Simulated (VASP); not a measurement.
# AlIn3 (P4/mmm) in VASP: single point with PBE

Aim: the single point of AlIn3 with PBE.

Everything below comes from runs of VASP 6.6.1. Logs are shortened: lines on timing, memory, paths and dates and some standing lists are left out, and cuts for length are marked.

## Step 1: The cell of the first run

It takes space group P4/mmm (No. 123, tetragonal). The conventional cell has a = 3.258 Å, b = 3.258 Å, c = 10.571 Å, α = 90.00°, β = 90.00°, γ = 90.00°. Al (site symmetry 4/mmm) has 4 Al at 3.26 Å and 8 In at 3.74 Å within 4.3 Å. Within 4.3 Å of In (site symmetry 4mm) lie 8 In at 3.26 to 3.28 Å and 4 Al at 3.74 Å. In (site symmetry 4/mmm) has 12 In at 3.26 to 3.28 Å within 4.3 Å.

## Step 2: Single point, PBE (Tl replaced by Al, lengths x 0.975, strained)

INCAR

```
SYSTEM = AlIn3
PREC = Accurate
ENCUT = 520
EDIFF = 1E-6
ISMEAR = 0
SIGMA = 0.1
LREAL = .False.
LASPH = .True.
NELM = 100
ALGO = Normal
ISIF = 2
LWAVE = .False.
LCHARG = .False.
GGA = PE
NBANDS = 29
```

KPOINTS

```
Automatic mesh
0
Gamma
  14 14 4
  0 0 0
```

POSCAR

```
AlIn3
1.0
    3.2584916243      0.0000000000      0.0000000000
    0.0000000000      3.2584916243      0.0000000000
    0.0000000000      0.0000000000     10.5708413642
Al In
1 3
Direct
    0.0000000000      0.0000000000      0.0000000000
    0.5000000000      0.5000000000      0.7209162491
    0.0000000000      0.0000000000      0.5000000000
    0.5000000000      0.5000000000      0.2790837509
```

Potentials or basis: VASP PAW PBE potentials, release 64 (Al, In_d).

The run is started by

```bash
$ cat potpaw_PBE.64/Al/POTCAR potpaw_PBE.64/In_d/POTCAR > POTCAR
$ mpirun -np 1 vasp_std > vasp.out
```

OUTCAR:

```text
SYSTEM = AlIn3
   PREC = Accurate
   ENCUT = 520
   EDIFF = 1E-6
   ISMEAR = 0
   LREAL = .False.
   LASPH = .True.
   NELM = 100
   ISIF = 2
   GGA = PE

 ion  position               nearest neighbor table
   1  0.000  0.000  0.000-
   2  0.500  0.500  0.721-   3 3.28   3 3.28   3 3.28   3 3.28
   3  0.000  0.000  0.500-   2 3.28   4 3.28   2 3.28   4 3.28   2 3.28   4 3.28   2 3.28   4 3.28

   4  0.500  0.500  0.279-   3 3.28   3 3.28   3 3.28   3 3.28

  LATTYP: Found a simple tetragonal cell.
 ALAT       =     3.2584916243
 C/A-ratio  =     3.2440903900

  Lattice vectors:

 A1 = (   3.2584916243,   0.0000000000,   0.0000000000)
 A2 = (   0.0000000000,   3.2584916243,   0.0000000000)
 A3 = (   0.0000000000,   0.0000000000,  10.5708413642)

Analysis of symmetry for initial positions (statically):
=====================================================================
 Subroutine PRICEL returns:
 Original cell was already a primitive cell.

 Routine SETGRP: Setting up the symmetry group for a
 simple tetragonal supercell.

 Subroutine GETGRP returns: Found 16 space group operations
 (whereof 16 operations were pure point group operations)
 out of a pool of 16 trial point group operations.

The static configuration has the point symmetry D_4h.

Analysis of symmetry for dynamics (positions and initial velocities):
=====================================================================
 Subroutine PRICEL returns:
 Original cell was already a primitive cell.

 Routine SETGRP: Setting up the symmetry group for a
 simple tetragonal supercell.

 Subroutine GETGRP returns: Found 16 space group operations
 (whereof 16 operations were pure point group operations)
 out of a pool of 16 trial point group operations.

The dynamic configuration has the point symmetry D_4h.

 Subroutine INISYM returns: Found 16 space group operations
 (whereof 16 operations are pure point group operations),
 and found     1 'primitive' translations

----------------------------------------------------------------------------------------

                                     Primitive cell

  volume of cell :     112.2387

  direct lattice vectors                    reciprocal lattice vectors
     3.258491624  0.000000000  0.000000000     0.306890462  0.000000000  0.000000000
     0.000000000  3.258491624  0.000000000     0.000000000  0.306890462  0.000000000
     0.000000000  0.000000000 10.570841364     0.000000000  0.000000000  0.094599849

  length of vectors
     3.258491624  3.258491624 10.570841364     0.306890462  0.306890462  0.094599849

  position of ions in fractional coordinates (direct lattice)
     0.000000000  0.000000000  0.000000000
     0.500000000  0.500000000  0.720916249
     0.000000000  0.000000000  0.500000000
     0.500000000  0.500000000  0.279083751

  ion indices of the primitive-cell ions
   primitive index   ion index
                 1           1
                 2           2
                 3           3
                 4           4

----------------------------------------------------------------------------------------

 KPOINTS: Automatic mesh

Automatic generation of k-mesh.
 Grid dimensions read from file:
 generate k-points for:   14   14    4

 Generating k-lattice:

  Cartesian coordinates                     Fractional coordinates (reciprocal lattice)
     0.021920747  0.000000000  0.000000000     0.071428571  0.000000000  0.000000000
     0.000000000  0.021920747  0.000000000     0.000000000  0.071428571  0.000000000
     0.000000000  0.000000000  0.023649962     0.000000000  0.000000000  0.250000000

  Length of vectors
     0.021920747  0.021920747  0.023649962

  Shift w.r.t. Gamma in fractional coordinates (k-lattice)
     0.000000000  0.000000000  0.000000000

 Subroutine IBZKPT returns following result:
 ===========================================

 Found    108 irreducible k-points:

 Following reciprocal coordinates:
            Coordinates               Weight
  0.000000  0.000000  0.000000      1.000000
  0.071429  0.000000  0.000000      4.000000
  0.142857  0.000000  0.000000      4.000000
  0.214286  0.000000  0.000000      4.000000
  0.285714  0.000000  0.000000      4.000000
  0.357143  0.000000  0.000000      4.000000
[... 16 lines left out ...]
  0.285714  0.214286  0.000000      8.000000
  0.357143  0.214286  0.000000      8.000000
 [... further k-points ...]
   k-points           NKPTS =    108   k-points in BZ     NKDIM =    108   number of bands    NBANDS=     29
   number of dos      NEDOS =    301   number of ions     NIONS =      4
   total plane-waves  NPLWV =  46080
   dimension x,y,z NGX =    24 NGY =   24 NGZ =   80
   dimension x,y,z NGXF=    48 NGYF=   48 NGZF=  160
   ions per type =               1   3
   NGX,Y,Z   is equivalent  to a cutoff of  12.24, 12.24, 12.58 a.u.
   NGXF,Y,Z  is equivalent  to a cutoff of  24.49, 24.49, 25.16 a.u.
 SYSTEM =  AlIn3
   PREC   = accura    normal or accurate (medium, high low for compatibility)
   ISTART =      0    job   : 0-new  1-cont  2-samecut
   ICHARG =      2    charge: 1-file 2-atom 10-const
   ISPIN  =      1    spin polarized calculation?
   LNONCOLLINEAR =      F non collinear calculations
   LSORBIT =      F    spin-orbit coupling
   LASPH  =      T    aspherical Exc in radial PAW
   ENCUT  =  520.0 eV  38.22 Ry    6.18 a.u.   6.06  6.06 19.65*2*pi/ulx,y,z
   NELM   =    100;   NELMIN=  2; NELMDL= -5     # of ELM steps
   EDIFF  = 0.1E-05   stopping-criterion for ELM
   LREAL  =      F    real-space projection
   EDIFFG = 0.1E-04   stopping-criterion for IOM
   NSW    =      0    number of steps for IOM
   IBRION =     -1    ionic relax: 0-MD 1-quasi-New 2-CG
   NFREE  =      0    steps in history (QN), initial steepest desc. (CG)
   ISIF   =      2    stress and relaxation
   ISYM   =      2    0-nonsym 1-usesym 2-fastsym
   POTIM  = 0.5000    time-step for ionic-motion
   TEBEG  =    0.0;   TEEND  =   0.0 temperature during run
   PSTRESS=    0.0 pullay stress
   NELECT =      42.0000    total number of electrons
   NUPDOWN=      -1.0000    fix difference up-down
   EMIN   =  10.00;   EMAX   =-10.00  energy-range for DOS
   EFERMI =   0.00;   METHOD = LEGACY
   ISMEAR =     0;   SIGMA  =   0.10  broadening in eV -4-tet -1-fermi 0-gaus
   EFERMI_NEDOS =   21; number of points for ismear=-14 and -15
   IALGO  =     38    algorithm
   IMIX   =      4    mixing-type and parameters
     AMIX     =   0.40;   BMIX     =  1.00
     AMIX_MAG =   1.60;   BMIX_MAG =  1.00
  volume/ion in A,a.u.               =      28.06       189.36
  Fermi-wavevector in a.u.,A,eV,Ry     =   1.179715  2.229338 18.935593  1.391727
  Thomas-Fermi vector in A             =   2.316020
   LORBIT       =      0    0 simple, 1 ext, 2 COOP (PROOUT), +10 PAW based schemes
   GGA     = PE    functional components
   LHFCALC =     F    Hartree Fock is set to
   AEXX    =    0.0000 exact exchange contribution
   IVDW    =     0    specifies the selected vdW correction
   LEPSILON=     F    determine dielectric tensor
   LRPA    =     F    only Hartree local field effects (RPA)
 non-spin polarized calculation
 Gauss-broadening in eV      SIGMA  =   0.10
  energy-cutoff  :      520.00
  volume of cell :      112.24
 maximum number of plane-waves:      3054
   NGX = 13   NGY = 13   NGZ = 39

 number of electron      41.9999979 magnetization

 Free energy of the ion-electron system (eV)
  ---------------------------------------------------
  ext. energy  EPLUGINS =         0.00000000
  ---------------------------------------------------
  free energy    TOTEN  =       -10.44646617 eV

  energy without entropy =      -10.43776456  energy(sigma->0) =      -10.44211536

 E-fermi :   5.9087     XC(G=0):  -9.5142

 val. band max:        5.8906250998   @ k =   0.0714   0.0714   0.5000
 cond. band min:       5.9179639526   @ k =   0.4286   0.0714   0.5000
 fundamental gap:      0.0273388528
 Fermi energy:         5.9086729961

 k-point     1 :       0.0000    0.0000    0.0000
  band No.  band energies     occupation
      1      -8.9943      2.00000
      2      -8.8655      2.00000
      3      -8.8411      2.00000
      4      -8.7918      2.00000
      5      -8.7049      2.00000
      6      -8.7049      2.00000
[... 21 lines left out ...]
     28      12.6518      0.00000
     29      12.9366      0.00000

 k-point     2 :       0.0714    0.0000    0.0000
  band No.  band energies     occupation
      1      -8.9815      2.00000
      2      -8.8567      2.00000
      3      -8.8314      2.00000
      4      -8.7814      2.00000
      5      -8.7117      2.00000
      6      -8.7027      2.00000
[... 21 lines left out ...]
     28      12.7338      0.00000
     29      13.4714      0.00000

 k-point     3 :       0.1429    0.0000    0.0000
  band No.  band energies     occupation
      1      -8.9498      2.00000
      2      -8.8283      2.00000
      3      -8.8100      2.00000
      4      -8.7563      2.00000
      5      -8.7252      2.00000
      6      -8.6970      2.00000
[... 21 lines left out ...]
     28      12.9758      0.00000
     29      13.1665      0.00000

 k-point     4 :       0.2143    0.0000    0.0000
  band No.  band energies     occupation
      1      -8.9143      2.00000
      2      -8.7965      2.00000
      3      -8.7816      2.00000
      4      -8.7346      2.00000
      5      -8.7308      2.00000
      6      -8.6900      2.00000
[... 597 lines left out ...]
     28      11.5221      0.00000
     29      11.8247      0.00000

 k-point    23 :       0.2857    0.2143    0.0000
  band No.  band energies     occupation
      1      -8.8269      2.00000
      2      -8.7778      2.00000
      3      -8.7536      2.00000
      4      -8.7300      2.00000
      5      -8.6966      2.00000
      6      -8.5999      2.00000
[... 21 lines left out ...]
     28      10.8366      0.00000
     29      11.8885      0.00000

 k-point    24 :       0.3571    0.2143    0.0000
  band No.  band energies     occupation
      1      -8.8453      2.00000
      2      -8.7850      2.00000
      3      -8.7828      2.00000
      4      -8.7289      2.00000
      5      -8.6968      2.00000
      6      -8.6011      2.00000
[... 21 lines left out ...]
     28      10.0469      0.00000
     29      12.0351      0.00000

 [... further k-points ...]

------------------------ aborting loop because EDIFF is reached ----------------------------------------

  FORCE on cell =-STRESS in cart. coord.  units (eV):
  Direction    XX          YY          ZZ          XY          YZ          ZX
  --------------------------------------------------------------------------------------
  -------------------------------------------------------------------------------------
  Total       -1.1896590     -1.1896590     -1.2707699      0.0000000      0.0000000     -0.0000000
  in kB      -16.9820573    -16.9820573    -18.1398935      0.0000000      0.0000000     -0.0000000
  external PRESSURE =     -17.3680027 kB  Pullay stress =       0.0000000 kB

 VOLUME and BASIS-vectors are now :
 -----------------------------------------------------------------------------
  energy-cutoff  :      520.00
  volume of cell :      112.24
      direct lattice vectors                 reciprocal lattice vectors
     3.258491624  0.000000000  0.000000000     0.306890462  0.000000000  0.000000000
     0.000000000  3.258491624  0.000000000     0.000000000  0.306890462  0.000000000
     0.000000000  0.000000000 10.570841364     0.000000000  0.000000000  0.094599849

 POSITION                                       TOTAL-FORCE (eV/Angst)
 -----------------------------------------------------------------------------------
      0.00000      0.00000      0.00000         0.000000     -0.000000     -0.000000
      1.62925      1.62925      7.62069        -0.000000      0.000000      0.740710
      0.00000      0.00000      5.28542         0.000000     -0.000000     -0.000000
      1.62925      1.62925      2.95015         0.000000      0.000000     -0.740710
 -----------------------------------------------------------------------------------
    total drift:                                0.000000     -0.000000     -0.000000

  FREE ENERGIE OF THE ION-ELECTRON SYSTEM (eV)
  ---------------------------------------------------
  free  energy   TOTEN  =       -10.4464661681 eV

  energy  without entropy=      -10.4377645594  energy(sigma->0) =      -10.44211536
```

Wall time 3.6 min (1 thread of AMD EPYC 7R43 (Zen 3), shared host); peak memory 0.36 GiB.

Results:

```
Free energy            : -10.4465 eV
Pressure               : -1.7 GPa
Largest force          : 0.741 eV/Å
Band gap on the k mesh : zero (bands 21 and 22 overlap by 5.03 eV)
```

Forces in eV/Å, atoms in the order of the input:
```
Al   0.000  0.000  0.000
In   0.000  0.000  0.741
In   0.000  0.000  0.000
In   0.000  0.000 -0.741
```

Stress tensor (GPa, compression positive):
```
-1.70  0.00  0.00
 0.00 -1.70  0.00
 0.00  0.00 -1.81
```

Levels at points of the mesh, in eV from the Fermi level:
```tsv
k point	band 19	band 20	band 21	band 22	band 23	band 24
(0.00, 0.00, 0.00)	-3.46	-2.48	3.49	4.11	4.84	4.84
(0.50, 0.00, 0.00)	-3.71	-3.07	-2.70	0.28	0.49	1.39
(0.50, 0.50, 0.00)	-1.56	-1.11	-0.79	0.05	0.05	0.19
(0.00, 0.00, 0.50)	-5.12	-0.17	0.50	4.95	4.95	5.74
(0.50, 0.00, 0.50)	-4.13	-2.19	-1.59	-1.53	-0.93	3.42
(0.50, 0.50, 0.50)	-1.49	-1.22	-0.83	-0.61	-0.61	1.30
```

Caveat: the cell differs from its parent crystal (Tl replaced by Al, lengths x 0.975, strained); spin-orbit coupling is left out, which moves the levels of the heavy elements.
